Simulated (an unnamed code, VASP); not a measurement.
# GaN in two plane-wave programs

Wanted: the spread between two codes on one cell, functional and k mesh. The cell is taken from a series of runs on this material, whose earlier steps may have relaxed, scaled, displaced or heated it; both programs get it as it stands.

Method: plane waves, with VASP 6.6.1 beside it; LDA, in the unnamed code.

### 1. Set-up

The structure is hexagonal, space group P6_3mc (No. 186). The conventional cell has a = 3.193 Å, b = 3.193 Å, c = 5.205 Å, α = 90.00°, β = 90.00°, γ = 120.00°. Nearest to N lie 4 Ga at 1.95 to 1.96 Å. Nearest to Ga lie 4 N at 1.95 to 1.96 Å. Farther neighbours and most contacts between anions are not listed.

As a file:

```xyz
4
Lattice="3.1933 0.0000 0.0000 -1.5966 2.7654 0.0000 0.0000 0.0000 5.2055" Properties=species:S:1:pos:R:3 pbc="T T T"
N     0.0000    1.8436    1.9561
N     1.5966    0.9218    4.5589
Ga    0.0000    1.8436    5.2014
Ga    1.5966    0.9218    2.5987
```

### 2. VASP: zone-centre phonons, LDA

Second derivatives magnify differences that forces hide, and they need a tight electronic threshold.

Lines of VASP's logs that name or quote its potential files are left out.

Input file INCAR:

```
SYSTEM = GaN
PREC = Accurate
ENCUT = 600
EDIFF = 1E-08
NELM = 120
ISMEAR = 0
SIGMA = 0.01
LREAL = .FALSE.
ALGO = Normal
GGA = CA
NBANDS = 24
LORBIT = 11
LWAVE = .FALSE.
LCHARG = .FALSE.
ISIF = 2
IBRION = 8
LEPSILON = .TRUE.
LASPH = .TRUE.
GGA_COMPAT = .FALSE.
EFERMI = MIDGAP
KPAR = 2
```

Input file POSCAR:

```
GaN
1.0
    3.1932531014      0.0000000000      0.0000000000
   -1.5966265507      2.7654383065      0.0000000000
    0.0000000000      0.0000000000      5.2054976496
N Ga
2 2
Direct
    0.3333333333      0.6666666667      0.3757787936
    0.6666666667      0.3333333333      0.8757787936
    0.3333333333      0.6666666667      0.9992212064
    0.6666666667      0.3333333333      0.4992212064
```

Input file KPOINTS:

```
Automatic mesh
0
Gamma
15 15 8
0 0 0
```

Potentials, in the order of the species: N and Ga_d (LDA family, release 64).

Started as:

```bash
$ mpirun -np 2 vasp_std
```

Numbers of over 12 decimals in the logs are rounded to 6 here.

The program printed:

```text
[banner, memory and clock lines left out]
running    2 mpi-ranks, on    1 nodes
 distrk:  each k-point on    1 cores,    2 groups
 distr:  one band on    1 cores,    1 groups

 POSCAR found type information on POSCAR N Ga
 POSCAR found :  2 types and       4 ions
 LDA part: xc-table for (Slater(with rela. corr.)+CA(PZ))
 , standard interpolation
 POSCAR, INCAR and KPOINTS ok, starting setup
 FFT: planning ... GRIDC
 FFT: planning ... GRID_SOFT
 FFT: planning ... GRID
 WAVECAR not read
 entering main loop
       N       E                     dE             d eps       ncg     rms          rms(c)
DAV:   1     0.287291653951E+03    0.28729E+03   -0.19797E+04  6944   0.304E+03
DAV:   2     0.426147778183E+01   -0.28303E+03   -0.27057E+03  7056   0.552E+02
DAV:   3    -0.308290124358E+02   -0.35090E+02   -0.34771E+02  7848   0.150E+02
DAV:   4    -0.318773780487E+02   -0.10484E+01   -0.10463E+01  7872   0.287E+01
DAV:   5    -0.318980187032E+02   -0.20641E-01   -0.20636E-01  7896   0.369E+00    0.106E+01
DAV:   6    -0.279103332109E+02    0.39877E+01   -0.12875E+01 11128   0.536E+01    0.312E+00
DAV:   7    -0.279413923680E+02   -0.31059E-01   -0.13038E+00  6952   0.911E+00    0.254E+00
DAV:   8    -0.279043656834E+02    0.37027E-01   -0.29616E-01 10896   0.594E+00    0.115E+00
DAV:   9    -0.278809510181E+02    0.23415E-01   -0.82769E-02 10728   0.447E+00    0.358E-01
DAV:  10    -0.278816589708E+02   -0.70795E-03   -0.62953E-03  7136   0.598E-01    0.142E-01
DAV:  11    -0.278814579205E+02    0.20105E-03   -0.13347E-03 10000   0.669E-01    0.582E-02
DAV:  12    -0.278814731073E+02   -0.15187E-04   -0.13738E-04  6840   0.784E-02    0.720E-02
DAV:  13    -0.278814728268E+02    0.28054E-06   -0.21966E-06  9672   0.116E-02    0.770E-02
DAV:  14    -0.278814621481E+02    0.10679E-04   -0.54594E-06  9824   0.276E-02    0.579E-02
DAV:  15    -0.278814584971E+02    0.36510E-05   -0.21974E-06 10360   0.135E-02    0.490E-02
DAV:  16    -0.278814524409E+02    0.60562E-05   -0.55868E-06 10824   0.270E-02    0.300E-02
DAV:  17    -0.278814497180E+02    0.27229E-05   -0.67362E-06 11192   0.267E-02    0.875E-03
DAV:  18    -0.278814495356E+02    0.18243E-06   -0.94671E-07 10184   0.738E-03    0.368E-03
DAV:  19    -0.278814494929E+02    0.42652E-07   -0.12316E-07  9968   0.325E-03    0.150E-03
DAV:  20    -0.278814494847E+02    0.82146E-08   -0.48223E-08  8776   0.207E-03
   1 F= -.27881449E+02 E0= -.27881449E+02  d E =0.000000E+00
 Linear response reoptimize wavefunctions to high precision
DAV:   1    -0.278814494855E+02   -0.74306E-09   -0.71695E-09  5856   0.589E-04
DAV:   2    -0.278814494855E+02    0.10914E-10   -0.74610E-11  3472   0.675E-05
 Linear response G [H, r] |phi>, progress :
  Direction:   1
       N       E                     dE             d eps       ncg     rms
RMM:   1    -0.889426565172E+02   -0.88943E+02    0.12179E+02  7726   0.341E+02
 LRF_COMMUTATOR internal error: the vector H(1)-e(1) S(1) |phi(0)> is not orthog
 onal to |phi(0)> (-1.051343060550353E-004,1.262878690511116E-015)
 LRF_COMMUTATOR internal error: the vector H(1)-e(1) S(1) |phi(0)> is not orthog
 onal to |phi(0)> (1.051343060335108E-004,-1.531760829287521E-014)
RMM:   2    -0.854762554377E+02    0.34664E+01   -0.25581E+02 11763   0.842E+01
 LRF_COMMUTATOR internal error: the vector H(1)-e(1) S(1) |phi(0)> is not orthog
 onal to |phi(0)> (-1.051343060584423E-004,1.021752127350339E-015)
 LRF_COMMUTATOR internal error: the vector H(1)-e(1) S(1) |phi(0)> is not orthog
 onal to |phi(0)> (1.051343060356480E-004,-1.452310494087783E-014)
RMM:   3    -0.886489571485E+02   -0.31727E+01   -0.21210E+01 13258   0.275E+01
RMM:   4    -0.888083588461E+02   -0.15940E+00   -0.18428E+00 13552   0.646E+00
RMM:   5    -0.888187546292E+02   -0.10396E-01   -0.15138E-01 13640   0.181E+00
RMM:   6    -0.888211877817E+02   -0.24332E-02   -0.20561E-02 13743   0.638E-01
RMM:   7    -0.888218795778E+02   -0.69180E-03   -0.24811E-03 13883   0.226E-01
RMM:   8    -0.888220347338E+02   -0.15516E-03   -0.49252E-04 13903   0.898E-02
RMM:   9    -0.888220338619E+02    0.87181E-06    0.17383E-04 14146   0.360E-02
RMM:  10    -0.888220619109E+02   -0.28049E-04    0.24671E-06 13853   0.151E-02
RMM:  11    -0.888220579485E+02    0.39624E-05    0.68290E-05 13679   0.657E-03
RMM:  12    -0.888220652350E+02   -0.72864E-05   -0.57642E-07 13098   0.315E-03
RMM:  13    -0.888220648844E+02    0.35060E-06    0.41048E-06 12380   0.165E-03
RMM:  14    -0.888220647888E+02    0.95517E-07    0.51307E-06 10809   0.105E-03
RMM:  15    -0.888220646393E+02    0.14956E-06    0.55418E-06  9292   0.776E-04
RMM:  16    -0.888220650214E+02   -0.38213E-06    0.82104E-06  8279   0.691E-04
RMM:  17    -0.888220651208E+02   -0.99385E-07   -0.44779E-05  7252   0.630E-04
RMM:  18    -0.888220653454E+02   -0.22464E-06   -0.43686E-05  6541   0.627E-04
RMM:  19    -0.888220653096E+02    0.35815E-07   -0.19431E-05  6003   0.602E-04
RMM:  20    -0.888220652940E+02    0.15571E-07    0.12400E-05  5780   0.619E-04
[...]
RMM:   9    -0.638950384310E+00   -0.85977E-05    0.13946E-06 47581   0.211E-03    0.171E-04
RMM:  10    -0.638943744212E+00    0.66401E-05    0.65476E-07 47893   0.807E-04    0.335E-05
RMM:  11    -0.638945087666E+00   -0.13435E-05    0.80590E-08 43894   0.293E-04    0.115E-05
[...]
Linear response progress:
  Degree of freedom:   1/  4
       N       E                     dE             d eps       ncg     rms          rms(c)
RMM:   1    -0.238256018808E+00   -0.23826E+00    0.70549E-02102963   0.337E+00
RMM:   2    -0.226890964875E+00    0.11365E-01   -0.13680E-02 72716   0.106E+00    0.136E-01
RMM:   3    -0.228143665513E+00   -0.12527E-02   -0.19573E-03 84903   0.312E-01    0.678E-02
RMM:   4    -0.229366075594E+00   -0.12224E-02   -0.48459E-04 82868   0.134E-01    0.159E-02
RMM:   5    -0.229369396035E+00   -0.33204E-05   -0.18955E-05 85382   0.304E-02    0.960E-03
RMM:   6    -0.229327718718E+00    0.41677E-04   -0.23689E-06 84011   0.115E-02    0.111E-03
RMM:   7    -0.229336583275E+00   -0.88646E-05   -0.12645E-07 87701   0.302E-03    0.833E-04
RMM:   8    -0.229335625931E+00    0.95734E-06    0.97679E-10 84400   0.920E-04    0.863E-05
RMM:   9    -0.229335616237E+00    0.96947E-08   -0.81840E-09 88937   0.278E-04    0.424E-05
 first order change of Fermi-energy   0.21577E+00
 force on displaced ion       1 direction 1 : -12.823   0.000   0.000
 Born effective charge ion    1 direction 1 :  -2.596   0.000  -0.000
 Linear response progress:
  Degree of freedom:   2/  4
       N       E                     dE             d eps       ncg     rms          rms(c)
RMM:   1    -0.249028634391E+00   -0.24903E+00    0.13824E-01 24048   0.335E+00
RMM:   2    -0.241901707713E+00    0.71269E-02   -0.15680E-02 15400   0.113E+00    0.136E-01
RMM:   3    -0.242510028426E+00   -0.60832E-03   -0.31753E-03 16549   0.413E-01    0.639E-02
RMM:   4    -0.243342339037E+00   -0.83231E-03   -0.52034E-04 17807   0.166E-01    0.182E-02
RMM:   5    -0.243469643037E+00   -0.12730E-03   -0.71450E-05 17914   0.438E-02    0.810E-03
RMM:   6    -0.243515436362E+00   -0.45793E-04   -0.60715E-06 17734   0.158E-02    0.179E-03
RMM:   7    -0.243516759147E+00   -0.13228E-05   -0.85764E-07 17155   0.609E-03    0.774E-04
RMM:   8    -0.243511917512E+00    0.48416E-05   -0.39078E-07 17893   0.214E-03    0.238E-04
RMM:   9    -0.243511539819E+00    0.37769E-06    0.52131E-07 17657   0.796E-04    0.695E-05
RMM:  10    -0.243511682717E+00   -0.14290E-06    0.15437E-08 18924   0.248E-04    0.129E-05
RMM:  11    -0.243511704250E+00   -0.21532E-07   -0.12735E-08 18654   0.717E-05    0.414E-06
RMM:  12    -0.243511706192E+00   -0.19427E-08   -0.20997E-09 19067   0.255E-05    0.183E-06
 first order change of Fermi-energy  -0.21010E+00
 force on displaced ion       1 direction 3 :  -0.000   0.000 -17.039
 Born effective charge ion    1 direction 3 :   0.000   0.000  -2.735
 Linear response progress:
  Degree of freedom:   3/  4
       N       E                     dE             d eps       ncg     rms          rms(c)
RMM:   1    -0.164473841660E+00   -0.16447E+00    0.24511E-01 58284   0.815E+00
RMM:   2    -0.162022996391E+00    0.24508E-02   -0.46167E-02 82757   0.159E+00    0.559E-02
RMM:   3    -0.162064802699E+00   -0.41806E-04   -0.34832E-03 86406   0.388E-01    0.339E-02
RMM:   4    -0.161679195589E+00    0.38561E-03   -0.40233E-04 88982   0.125E-01    0.475E-03
RMM:   5    -0.161651384523E+00    0.27811E-04   -0.12972E-04 91669   0.409E-02    0.218E-03
RMM:   6    -0.161639486319E+00    0.11898E-04   -0.86290E-05 91860   0.157E-02    0.570E-04
RMM:   7    -0.161633824697E+00    0.56616E-05   -0.25427E-05 93628   0.650E-03    0.285E-04
RMM:   8    -0.161632118580E+00    0.17061E-05   -0.14956E-05 92701   0.290E-03    0.268E-05
RMM:   9    -0.161631344367E+00    0.77421E-06   -0.73905E-06 94017   0.140E-03    0.177E-05
RMM:  10    -0.161630810586E+00    0.53378E-06   -0.28773E-06 93437   0.722E-04    0.592E-06
RMM:  11    -0.161630576737E+00    0.23385E-06   -0.98163E-07 94527   0.398E-04    0.256E-06
RMM:  12    -0.161630468907E+00    0.10783E-06   -0.14028E-07 93876   0.230E-04    0.202E-06
RMM:  13    -0.161630431157E+00    0.37751E-07   -0.51420E-08 92762   0.140E-04    0.107E-06
RMM:  14    -0.161630422717E+00    0.84399E-08    0.18143E-07 90951   0.879E-05    0.102E-06
RMM:  15    -0.161630433677E+00   -0.10960E-07    0.95476E-08 78755   0.571E-05    0.170E-06
RMM:  16    -0.161630420938E+00    0.12738E-07    0.18091E-07 66968   0.387E-05    0.123E-06
RMM:  17    -0.161630430783E+00   -0.98447E-08    0.83984E-08 50378   0.269E-05    0.138E-06
 first order change of Fermi-energy   0.35687E+00
 force on displaced ion       3 direction 1 : -12.632   0.000   0.000
 Born effective charge ion    3 direction 1 :   2.595  -0.000   0.000
 Linear response progress:
  Degree of freedom:   4/  4
       N       E                     dE             d eps       ncg     rms          rms(c)
RMM:   1    -0.179471606181E+00   -0.17947E+00    0.26594E-01 12425   0.831E+00
RMM:   2    -0.175430004818E+00    0.40416E-02   -0.55853E-02 17158   0.162E+00    0.892E-02
RMM:   3    -0.174171023497E+00    0.12590E-02   -0.19021E-03 18340   0.414E-01    0.424E-02
RMM:   4    -0.173935622657E+00    0.23540E-03   -0.34268E-04 18741   0.132E-01    0.219E-02
RMM:   5    -0.173732192165E+00    0.20343E-03    0.30787E-06 18728   0.588E-02    0.487E-03
RMM:   6    -0.173737292414E+00   -0.51002E-05   -0.69956E-06 18306   0.205E-02    0.273E-03
RMM:   7    -0.173755642543E+00   -0.18350E-04   -0.11052E-04 19315   0.741E-03    0.730E-04
RMM:   8    -0.173754456706E+00    0.11858E-05   -0.73683E-05 18191   0.298E-03    0.128E-04
RMM:   9    -0.173749236108E+00    0.52206E-05   -0.18606E-05 19915   0.126E-03    0.540E-05
RMM:  10    -0.173748591487E+00    0.64462E-06   -0.12237E-05 18385   0.505E-04    0.182E-05
RMM:  11    -0.173747536986E+00    0.10545E-05   -0.24218E-06 19639   0.247E-04    0.605E-06
RMM:  12    -0.173747361646E+00    0.17534E-06   -0.91228E-07 18268   0.126E-04    0.246E-06
RMM:  13    -0.173747579766E+00   -0.21812E-06   -0.31212E-06 19581   0.684E-05    0.108E-06
RMM:  14    -0.173747340795E+00    0.23897E-06   -0.74463E-07 18990   0.390E-05    0.422E-07
RMM:  15    -0.173747331953E+00    0.88421E-08   -0.61836E-07 17891   0.240E-05    0.213E-07
RMM:  16    -0.173747320673E+00    0.11280E-07   -0.53540E-07 13545   0.159E-05    0.138E-07
RMM:  17    -0.173747307505E+00    0.13168E-07   -0.39404E-07 11321   0.117E-05    0.102E-07
RMM:  18    -0.173747285804E+00    0.21702E-07   -0.17656E-07 11004   0.941E-06    0.604E-08
 first order change of Fermi-energy   0.20991E+00
 force on displaced ion       3 direction 3 :  -0.000  -0.000 -19.170
 Born effective charge ion    3 direction 3 :   0.000   0.000   2.735
 Born effective charges drift removed
 Linear response finished
```

Hardware: 2 MPI ranks of Intel Xeon 6975P-C (Granite Rapids), shared host.

(Part 1 of 3 ends here.)

[Lines on the potential files, build, host, timing and source positions are cut from VASP's logs without a mark.]

[Logs are printed without paths, hosts, clocks, repeated set-up lines and the standing remarks that a program may print on its own settings, such as how far it seeks lower states.]

[Hosts, paths, dates, database ids (printed as entryN), source tags and the programs' standing remarks are cut or masked in the printed files.]

[VASP runs that did not converge can be left out without a line of their own.]
